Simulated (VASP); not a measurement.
# Co2Cu2C: magnetic orders, part 3 of 5

Is Co2Cu2C a ferromagnet or an antiferromagnet at this level? The cell is invented: it takes the structure of a Materials Project entry for Mn2Co2C (space group 123 there), with some of its atoms replaced by other elements, volume scaled by an estimate. It may not be a known or stable phase.

VASP 6.6.1, plane waves and PAW; the level of theory is named at each step.

Still holding for the runs below: The magnetic state follows from one typed start and may not be the lowest. The k-mesh is coarse for a metal. A U on the itinerant d states of such a compound is hard to justify; it moves the bands at the Fermi level and favours large moments.

So far. Step 2 (Relax in the ferromagnetic state): The run ended after 8 ionic steps, 0.172 eV below its first step, once forces and stress met EDIFFG = -0.02. The relaxed cell has a = 3.593, c = 3.841 Å (conventional setting).

## Step 3: Magnetic order, start order fm, signs ++++

This step: LDA, DFT+U (Co d 3 eV, Cu d 2 eV), spin-polarised, from parallel moments; plane waves and PAW (Cu, Co, C); invented cell (VASP 6.6.1).

Each run starts from other signs of the moments at the same geometry and cutoff; gentle mixing helps it keep them. Any wave vector in a name is a fraction of the reciprocal vectors of the first cell as typed.

Input file INCAR:

```
SYSTEM = Co2Cu2C
PREC = Accurate
ENCUT = 480
EDIFF = 1E-06
NELM = 150
ISMEAR = 0
SIGMA = 0.05
LREAL = .FALSE.
ALGO = Normal
GGA = CA
NBANDS = 30
ISPIN = 2
MAGMOM = 0.6 0.6 2 2 0
LDAU = .TRUE.
LDAUTYPE = 2
LDAUL = 2 2 -1
LDAUU = 2 3 0
LDAUJ = 0 0 0
LDAUPRINT = 1
LASPH = .TRUE.
LMAXMIX = 4
LORBIT = 11
LWAVE = .FALSE.
LCHARG = .TRUE.
AMIX = 0.2
BMIX = 1E-04
AMIX_MAG = 0.8
BMIX_MAG = 1E-04
```

Input file POSCAR:

```
Co2Cu2C
1.0
    3.5927436800      0.0000000000      0.0000000000
    0.0000000000      3.5927436800      0.0000000000
    0.0000000000      0.0000000000      3.8411341637
Cu Co C
2 2 1
Direct
    0.0000000000      0.0000000000      0.0000000000
    0.5000000000      0.5000000000      0.0000000000
    0.5000000000      0.0000000000      0.5000000000
    0.0000000000      0.5000000000      0.5000000000
    0.5000000000      0.5000000000      0.5000000000
```

Input file KPOINTS:

```
Automatic mesh
0
Gamma
5 5 5
0 0 0
```

PAW data sets: Cu, Co and C (LDA family, release 64).

Launch:

```
> mpirun -np 1 vasp_std
```

Log:

```text
[... set-up lines as in an earlier step ...]
 entering main loop
       N       E                     dE             d eps       ncg     rms          rms(c)
DAV:   1     0.331753344651E+03    0.33175E+03   -0.18770E+04  2272   0.219E+03
DAV:   2     0.331343332990E+00   -0.33142E+03   -0.31588E+03  2172   0.385E+02
DAV:   3    -0.334554891943E+02   -0.33787E+02   -0.31849E+02  2718   0.156E+02
DAV:   4    -0.348712866802E+02   -0.14158E+01   -0.14010E+01  2858   0.336E+01
DAV:   5    -0.349140419068E+02   -0.42755E-01   -0.42736E-01  2988   0.577E+00    0.301E+01
DAV:   6    -0.280095899846E+02    0.69045E+01   -0.15915E+01  3256   0.922E+01    0.127E+01
DAV:   7    -0.283167607143E+02   -0.30717E+00   -0.50537E+00  3574   0.407E+01    0.920E+00
DAV:   8    -0.281806314751E+02    0.13613E+00   -0.69114E-01  3402   0.260E+01    0.716E+00
DAV:   9    -0.282301880250E+02   -0.49557E-01   -0.46122E-01  3700   0.926E+00    0.438E+00
DAV:  10    -0.282628776154E+02   -0.32690E-01   -0.32379E-01  3782   0.809E+00    0.165E+00
DAV:  11    -0.282813606398E+02   -0.18483E-01   -0.22995E-02  3212   0.304E+00    0.109E+00
DAV:  12    -0.283012627007E+02   -0.19902E-01   -0.13432E-02  3882   0.166E+00    0.469E-01
DAV:  13    -0.283073210365E+02   -0.60583E-02   -0.73152E-03  4000   0.152E+00    0.228E-01
DAV:  14    -0.283091842670E+02   -0.18632E-02   -0.22821E-03  3620   0.614E-01    0.138E-01
DAV:  15    -0.283096352952E+02   -0.45103E-03   -0.55232E-04  3534   0.445E-01    0.637E-02
DAV:  16    -0.283097311182E+02   -0.95823E-04   -0.20355E-04  3494   0.304E-01    0.255E-02
DAV:  17    -0.283097559803E+02   -0.24862E-04   -0.55355E-05  3218   0.684E-02    0.119E-02
DAV:  18    -0.283097582995E+02   -0.23193E-05   -0.92018E-06  2190   0.336E-02    0.648E-03
DAV:  19    -0.283097586992E+02   -0.39966E-06   -0.15330E-06  1546   0.156E-02
   1 F= -.28309759E+02 E0= -.28308865E+02  d E =-.178775E-02  mag=     2.0005
```

Run time: 64 s. Hardware: 1 MPI rank of AMD EPYC 7R43, shared host; peak memory 0.14 GiB.

Parts of OUTCAR (step 3):

```text
  LATTYP: Found a simple tetragonal cell.
 ALAT       =     3.5927436800
 C/A-ratio  =     1.0691367116

The static configuration has the point symmetry D_4h.

 Found     18 irreducible k-points:

   k-points           NKPTS =     18   k-points in BZ     NKDIM =     18   number of bands    NBANDS=     30

   ENCUT  =  480.0 eV  35.28 Ry    5.94 a.u.   6.42  6.42  6.86*2*pi/ulx,y,z

   NELECT =      44.0000    total number of electrons

atom =   1  type =  1  l = 2

 onsite density matrix

spin component  1

  0.9312  0.0000 -0.0000  0.0000 -0.0000
  0.0000  0.9371  0.0000  0.0000  0.0000
 -0.0000  0.0000  0.9386 -0.0000  0.0000
  0.0000  0.0000 -0.0000  0.9371 -0.0000
 -0.0000  0.0000  0.0000 -0.0000  0.9326

spin component  2

  0.9381 -0.0000  0.0000  0.0000 -0.0000
 -0.0000  0.9119 -0.0000 -0.0000 -0.0000
  0.0000 -0.0000  0.9311 -0.0000  0.0000
  0.0000 -0.0000 -0.0000  0.9119 -0.0000
 -0.0000 -0.0000  0.0000 -0.0000  0.9340

 occupancies and eigenvectors

  o =  0.9119  v =  0.0000  0.0000  0.0000  0.0000  0.0000  0.0000  0.4400  0.0000 -0.8980  0.0000      0.0000  0.0000  0.0000  0.0000  0.0000  0.0000  0.0000  0.0000  0.0000  0.0000
  o =  0.9119  v =  0.0000  0.0000  0.0000  0.0000  0.0000  0.0000 -0.8980  0.0000 -0.4400 -0.0000      0.0000  0.0000  0.0000  0.0000  0.0000  0.0000  0.0000  0.0000  0.0000  0.0000
  o =  0.9311  v =  0.0000  0.0000  0.0000  0.0000  0.0000  0.0000 -0.0000  1.0000  0.0000 -0.0000      0.0000  0.0000  0.0000  0.0000  0.0000  0.0000  0.0000  0.0000  0.0000  0.0000
  o =  0.9312  v =  1.0000  0.0000  0.0000  0.0000  0.0000  0.0000  0.0000  0.0000  0.0000  0.0000      0.0000  0.0000  0.0000  0.0000  0.0000  0.0000  0.0000  0.0000  0.0000  0.0000
  o =  0.9326  v =  0.0000 -0.0000 -0.0000 -0.0000  1.0000  0.0000  0.0000  0.0000  0.0000  0.0000      0.0000  0.0000  0.0000  0.0000  0.0000  0.0000  0.0000  0.0000  0.0000  0.0000
  o =  0.9340  v =  0.0000  0.0000  0.0000  0.0000  0.0000  0.0000 -0.0000  0.0000  0.0000  1.0000      0.0000  0.0000  0.0000  0.0000  0.0000  0.0000  0.0000  0.0000  0.0000  0.0000
  o =  0.9371  v =  0.0000 -0.9991  0.0000 -0.0431 -0.0000  0.0000  0.0000  0.0000  0.0000  0.0000      0.0000  0.0000  0.0000  0.0000  0.0000  0.0000  0.0000  0.0000  0.0000  0.0000
  o =  0.9371  v =  0.0000 -0.0431  0.0000  0.9991  0.0000  0.0000  0.0000  0.0000  0.0000  0.0000      0.0000  0.0000  0.0000  0.0000  0.0000  0.0000  0.0000  0.0000  0.0000  0.0000
  o =  0.9381  v =  0.0000  0.0000  0.0000  0.0000  0.0000  1.0000  0.0000  0.0000  0.0000  0.0000      0.0000  0.0000  0.0000  0.0000  0.0000  0.0000  0.0000  0.0000  0.0000  0.0000
  o =  0.9386  v =  0.0000  0.0000  1.0000 -0.0000  0.0000  0.0000  0.0000  0.0000  0.0000  0.0000      0.0000  0.0000  0.0000  0.0000  0.0000  0.0000  0.0000  0.0000  0.0000  0.0000

atom =   2  type =  1  l = 2

 onsite density matrix

spin component  1

  0.9330  0.0000 -0.0000 -0.0000  0.0000
  0.0000  0.9378 -0.0000  0.0000 -0.0000
 -0.0000 -0.0000  0.8761  0.0000  0.0000
 -0.0000  0.0000  0.0000  0.9378 -0.0000
  0.0000 -0.0000  0.0000 -0.0000  0.9456

spin component  2

  0.9302 -0.0000 -0.0000  0.0000 -0.0000
 -0.0000  0.9491  0.0000  0.0000 -0.0000
 -0.0000  0.0000  0.8930  0.0000  0.0000
  0.0000  0.0000  0.0000  0.9491  0.0000
 -0.0000 -0.0000  0.0000  0.0000  0.9401

 occupancies and eigenvectors

  o =  0.8761  v =  0.0000  0.0000 -1.0000 -0.0000 -0.0000  0.0000  0.0000  0.0000  0.0000  0.0000      0.0000  0.0000  0.0000  0.0000  0.0000  0.0000  0.0000  0.0000  0.0000  0.0000
  o =  0.8930  v =  0.0000  0.0000  0.0000  0.0000  0.0000  0.0000  0.0000  1.0000  0.0000  0.0000      0.0000  0.0000  0.0000  0.0000  0.0000  0.0000  0.0000  0.0000  0.0000  0.0000
  o =  0.9302  v =  0.0000  0.0000  0.0000  0.0000  0.0000  1.0000  0.0000  0.0000  0.0000  0.0000      0.0000  0.0000  0.0000  0.0000  0.0000  0.0000  0.0000  0.0000  0.0000  0.0000
  o =  0.9330  v =  1.0000  0.0000  0.0000  0.0000  0.0000  0.0000  0.0000  0.0000  0.0000  0.0000      0.0000  0.0000  0.0000  0.0000  0.0000  0.0000  0.0000  0.0000  0.0000  0.0000
  o =  0.9378  v =  0.0000 -0.9175 -0.0000  0.3977 -0.0000  0.0000  0.0000  0.0000  0.0000  0.0000      0.0000  0.0000  0.0000  0.0000  0.0000  0.0000  0.0000  0.0000  0.0000  0.0000
  o =  0.9378  v =  0.0000  0.3977  0.0000  0.9175  0.0000  0.0000  0.0000  0.0000  0.0000  0.0000      0.0000  0.0000  0.0000  0.0000  0.0000  0.0000  0.0000  0.0000  0.0000  0.0000
  o =  0.9401  v =  0.0000  0.0000  0.0000  0.0000  0.0000  0.0000  0.0000 -0.0000 -0.0000  1.0000      0.0000  0.0000  0.0000  0.0000  0.0000  0.0000  0.0000  0.0000  0.0000  0.0000
  o =  0.9456  v =  0.0000 -0.0000 -0.0000  0.0000  1.0000  0.0000  0.0000  0.0000  0.0000  0.0000      0.0000  0.0000  0.0000  0.0000  0.0000  0.0000  0.0000  0.0000  0.0000  0.0000
  o =  0.9491  v =  0.0000  0.0000  0.0000  0.0000  0.0000  0.0000  0.6383  0.0000 -0.7698 -0.0000      0.0000  0.0000  0.0000  0.0000  0.0000  0.0000  0.0000  0.0000  0.0000  0.0000
  o =  0.9491  v =  0.0000  0.0000  0.0000  0.0000  0.0000  0.0000 -0.7698  0.0000 -0.6383 -0.0000      0.0000  0.0000  0.0000  0.0000  0.0000  0.0000  0.0000  0.0000  0.0000  0.0000

atom =   3  type =  2  l = 2

 onsite density matrix

spin component  1

  0.8048 -0.0000  0.0000  0.0000 -0.0000
 -0.0000  0.8812 -0.0000  0.0000 -0.0000
[...]
-0.0000  0.0000  0.0381  0.0000  0.8395

spin component  2

  0.6290  0.0000 -0.0000 -0.0000 -0.0000
  0.0000  0.2844 -0.0000  0.0000  0.0000
 -0.0000 -0.0000  0.8399  0.0000  0.0451
 -0.0000  0.0000  0.0000  0.6842 -0.0000
 -0.0000  0.0000  0.0451 -0.0000  0.8275

 occupancies and eigenvectors

  o =  0.2844  v =  0.0000  0.0000  0.0000  0.0000  0.0000  0.0000  1.0000  0.0000  0.0000 -0.0000      0.0000  0.0000  0.0000  0.0000  0.0000  0.0000  0.0000  0.0000  0.0000  0.0000
  o =  0.6290  v =  0.0000  0.0000  0.0000  0.0000  0.0000  1.0000  0.0000  0.0000  0.0000  0.0000      0.0000  0.0000  0.0000  0.0000  0.0000  0.0000  0.0000  0.0000  0.0000  0.0000
  o =  0.6842  v =  0.0000  0.0000  0.0000  0.0000  0.0000  0.0000 -0.0000 -0.0000  1.0000  0.0000      0.0000  0.0000  0.0000  0.0000  0.0000  0.0000  0.0000  0.0000  0.0000  0.0000
  o =  0.7881  v =  0.0000  0.0000  0.0000  0.0000  0.0000  0.0000  0.0000 -0.6573 -0.0000  0.7536      0.0000  0.0000  0.0000  0.0000  0.0000  0.0000  0.0000  0.0000  0.0000  0.0000
  o =  0.8048  v =  1.0000  0.0000  0.0000  0.0000  0.0000  0.0000  0.0000  0.0000  0.0000  0.0000      0.0000  0.0000  0.0000  0.0000  0.0000  0.0000  0.0000  0.0000  0.0000  0.0000
  o =  0.8181  v =  0.0000 -0.0000 -0.4899 -0.0000  0.8718  0.0000  0.0000  0.0000  0.0000  0.0000      0.0000  0.0000  0.0000  0.0000  0.0000  0.0000  0.0000  0.0000  0.0000  0.0000
  o =  0.8792  v =  0.0000  0.0000  0.0000  0.0000  0.0000  0.0000 -0.0000  0.7536  0.0000  0.6573      0.0000  0.0000  0.0000  0.0000  0.0000  0.0000  0.0000  0.0000  0.0000  0.0000
  o =  0.8812  v =  0.0000  0.0000  0.0000  1.0000  0.0000  0.0000  0.0000  0.0000  0.0000  0.0000      0.0000  0.0000  0.0000  0.0000  0.0000  0.0000  0.0000  0.0000  0.0000  0.0000
  o =  0.9073  v =  0.0000 -0.0000 -0.8718  0.0000 -0.4899  0.0000  0.0000  0.0000  0.0000  0.0000      0.0000  0.0000  0.0000  0.0000  0.0000  0.0000  0.0000  0.0000  0.0000  0.0000
  o =  0.9113  v =  0.0000 -1.0000  0.0000  0.0000  0.0000  0.0000  0.0000  0.0000  0.0000  0.0000      0.0000  0.0000  0.0000  0.0000  0.0000  0.0000  0.0000  0.0000  0.0000  0.0000

 E-fermi :   8.8664

 spin component 1
 k-point     1 :       0.0000    0.0000    0.0000
  band No.  band energies     occupation
    ...
     20       7.0456      1.00000
     21       7.2102      1.00000
     22       7.2102      1.00000
     23       7.5012      1.00000
     24       7.9190      1.00000
     25      12.3907      0.00000
     26      14.3847      0.00000
     27      14.8941      0.00000
     28      14.8941      0.00000
     29      15.3801      0.00000
    ...

 k-point     2 :       0.2000    0.0000    0.0000
  band No.  band energies     occupation
    ...
     20       7.2042      1.00000
     21       7.3079      1.00000
     22       7.3934      1.00000
     23       7.8134      1.00000
     24       8.5308      1.00000
     25      12.6380      0.00000
     26      13.5203      0.00000
     27      14.5719      0.00000
     28      15.2632      0.00000
     29      15.9064      0.00000
    ...

 k-point     3 :       0.4000    0.0000    0.0000
  band No.  band energies     occupation
    ...
     18       6.5611      1.00000
     19       6.8669      1.00000
     20       6.9331      1.00000
     21       7.0893      1.00000
     22       7.1953      1.00000
     23       8.9377      0.02193
     24       9.4668      0.00000
     25      12.4492      0.00000
     26      13.3772      0.00000
     27      14.5465      0.00000
    ...

 k-point     4 :       0.2000    0.2000    0.0000
  band No.  band energies     occupation
    ...
     20       7.0786      1.00000
     21       7.1947      1.00000
     22       7.1985      1.00000
     23       8.4228      1.00000
     24       8.8510      0.66852
     25      12.8693      0.00000
     26      13.1397      0.00000
     27      14.3417      0.00000
     28      14.8822      0.00000
     29      17.5606      0.00000
    ...

  Total        0.0966223      0.0966223      0.0506923      0.0000000      0.0000000      0.0000000
  in kB        3.1223085      3.1223085      1.6381004      0.0000000      0.0000000      0.0000000
  external PRESSURE =       2.6275725 kB  Pullay stress =       0.0000000 kB

  energy-cutoff  :      480.00
  volume of cell :       49.58
      direct lattice vectors                 reciprocal lattice vectors
     3.592743680  0.000000000  0.000000000     0.278338810  0.000000000  0.000000000
     0.000000000  3.592743680  0.000000000     0.000000000  0.278338810  0.000000000
     0.000000000  0.000000000  3.841134164     0.000000000  0.000000000  0.260339774

 POSITION                                       TOTAL-FORCE (eV/Angst)
 -----------------------------------------------------------------------------------
      0.00000      0.00000      0.00000         0.000000      0.000000      0.000000
      1.79637      1.79637      0.00000         0.000000      0.000000      0.000000
      1.79637      0.00000      1.92057         0.000000      0.000000      0.000000
      0.00000      1.79637      1.92057         0.000000      0.000000      0.000000
      1.79637      1.79637      1.92057         0.000000      0.000000      0.000000
 -----------------------------------------------------------------------------------
    total drift:                                0.000000      0.000000      0.000000

  FREE ENERGIE OF THE ION-ELECTRON SYSTEM (eV)
  ---------------------------------------------------
  free  energy   TOTEN  =       -28.3097586992 eV

  energy  without entropy=      -28.3079709457  energy(sigma->0) =      -28.30886482

 total charge
# of ion       s       p       d       tot
------------------------------------------
    1        0.420   0.345   9.283  10.047
    2        0.449   0.527   9.268  10.244
    3        0.479   0.681   7.549   8.710
    4        0.479   0.681   7.549   8.710
    5        0.901   1.600   0.000   2.501
--------------------------------------------------
tot          2.728   3.834  33.649  40.211

 magnetization (x)
# of ion       s       p       d       tot
------------------------------------------
    1       -0.028  -0.014   0.050   0.008
    2        0.011  -0.006  -0.031  -0.026
    3       -0.004  -0.006   1.059   1.048
    4       -0.004  -0.006   1.059   1.048
    5       -0.003  -0.033   0.000  -0.036
--------------------------------------------------
tot         -0.028  -0.065   2.136   2.043

[... 2 parts as in an earlier step ...]

[... 11 further parts left out ...]
```

This step gave:

```yaml
electronic_cycles: 19
free_energy_toten: -28.31 eV
energy_at_zero_smearing: -28.31 eV
fermi_energy: 8.866 eV
moment_of_the_cell_from_the_last_line_of_the_log: 2.001 μB
```

Spin moment in the PAW sphere by atom:

| atom | spin moment in the PAW sphere (μB) |
| --- | --- |
| Cu1 | 0.01 |
| Cu2 | -0.03 |
| Co3 | 1.05 |
| Co4 | 1.05 |
| C5 | -0.04 |

Spin density in the ac plane at fractional y = 0.500, with atoms of Cu and Co and C within 0.2 Å of it.

Ten even steps from '_' (-0.1 e/Å³) to '@' (1.5 e/Å³), each cell a mean:
```
____________________________
____________________________
____________________________
____________________________
::....__________________..::
##++::__________________::++
@@**::__________________--##
%%++::__________________::**
--::..__________________..--
____________________________
____________________________
____________________________
____________________________
____________________________
```
Columns run along a (3.6 Å), rows up along c (3.8 Å). Atoms in or near the plane, at fractional coordinates: Cu at (0.50, 0.00), Co at (0.00, 0.50), C at (0.50, 0.50).

Valence density in the ac plane at fractional y = 0.500, with atoms of Cu and Co and C within 0.2 Å of it. It is the smooth field of the valence electrons, not physical close to the nuclei.

Ten even steps from '0' (0 e/Å³) to '9' (16 e/Å³), each cell a mean:
```
00000257520000
00000123200000
00000000000000
00000000000000
11000000000001
42100000000013
54100000000024
43100000000013
21000000000011
00000000000000
00000000000000
00000011100000
00000256410000
00000379620000
```
Columns run along a (3.6 Å), rows up along c (3.8 Å). Atoms in or near the plane, at fractional coordinates: Cu at (0.50, 0.00), Co at (0.00, 0.50), C at (0.50, 0.50).

The largest moment at the end is 1.05 μB, and the moments of the cell sum to 2.00 μB.

(Continued in part 4 of 5.)

[Lines on the potential files, build, host, timing and source positions are cut from VASP's logs without a mark.]

[Logs are printed without paths, hosts, clocks, repeated set-up lines and the standing remarks that a program may print on its own settings, such as how far it seeks lower states.]

[Hosts, paths, dates, database ids (printed as entryN), source tags and the programs' standing remarks are cut or masked in the printed files.]

[Runs that stopped without an error message from VASP are left out.]

[In band tables of VASP the shares of atoms and orbitals are scaled to a sum of 1 inside the atoms' spheres.]
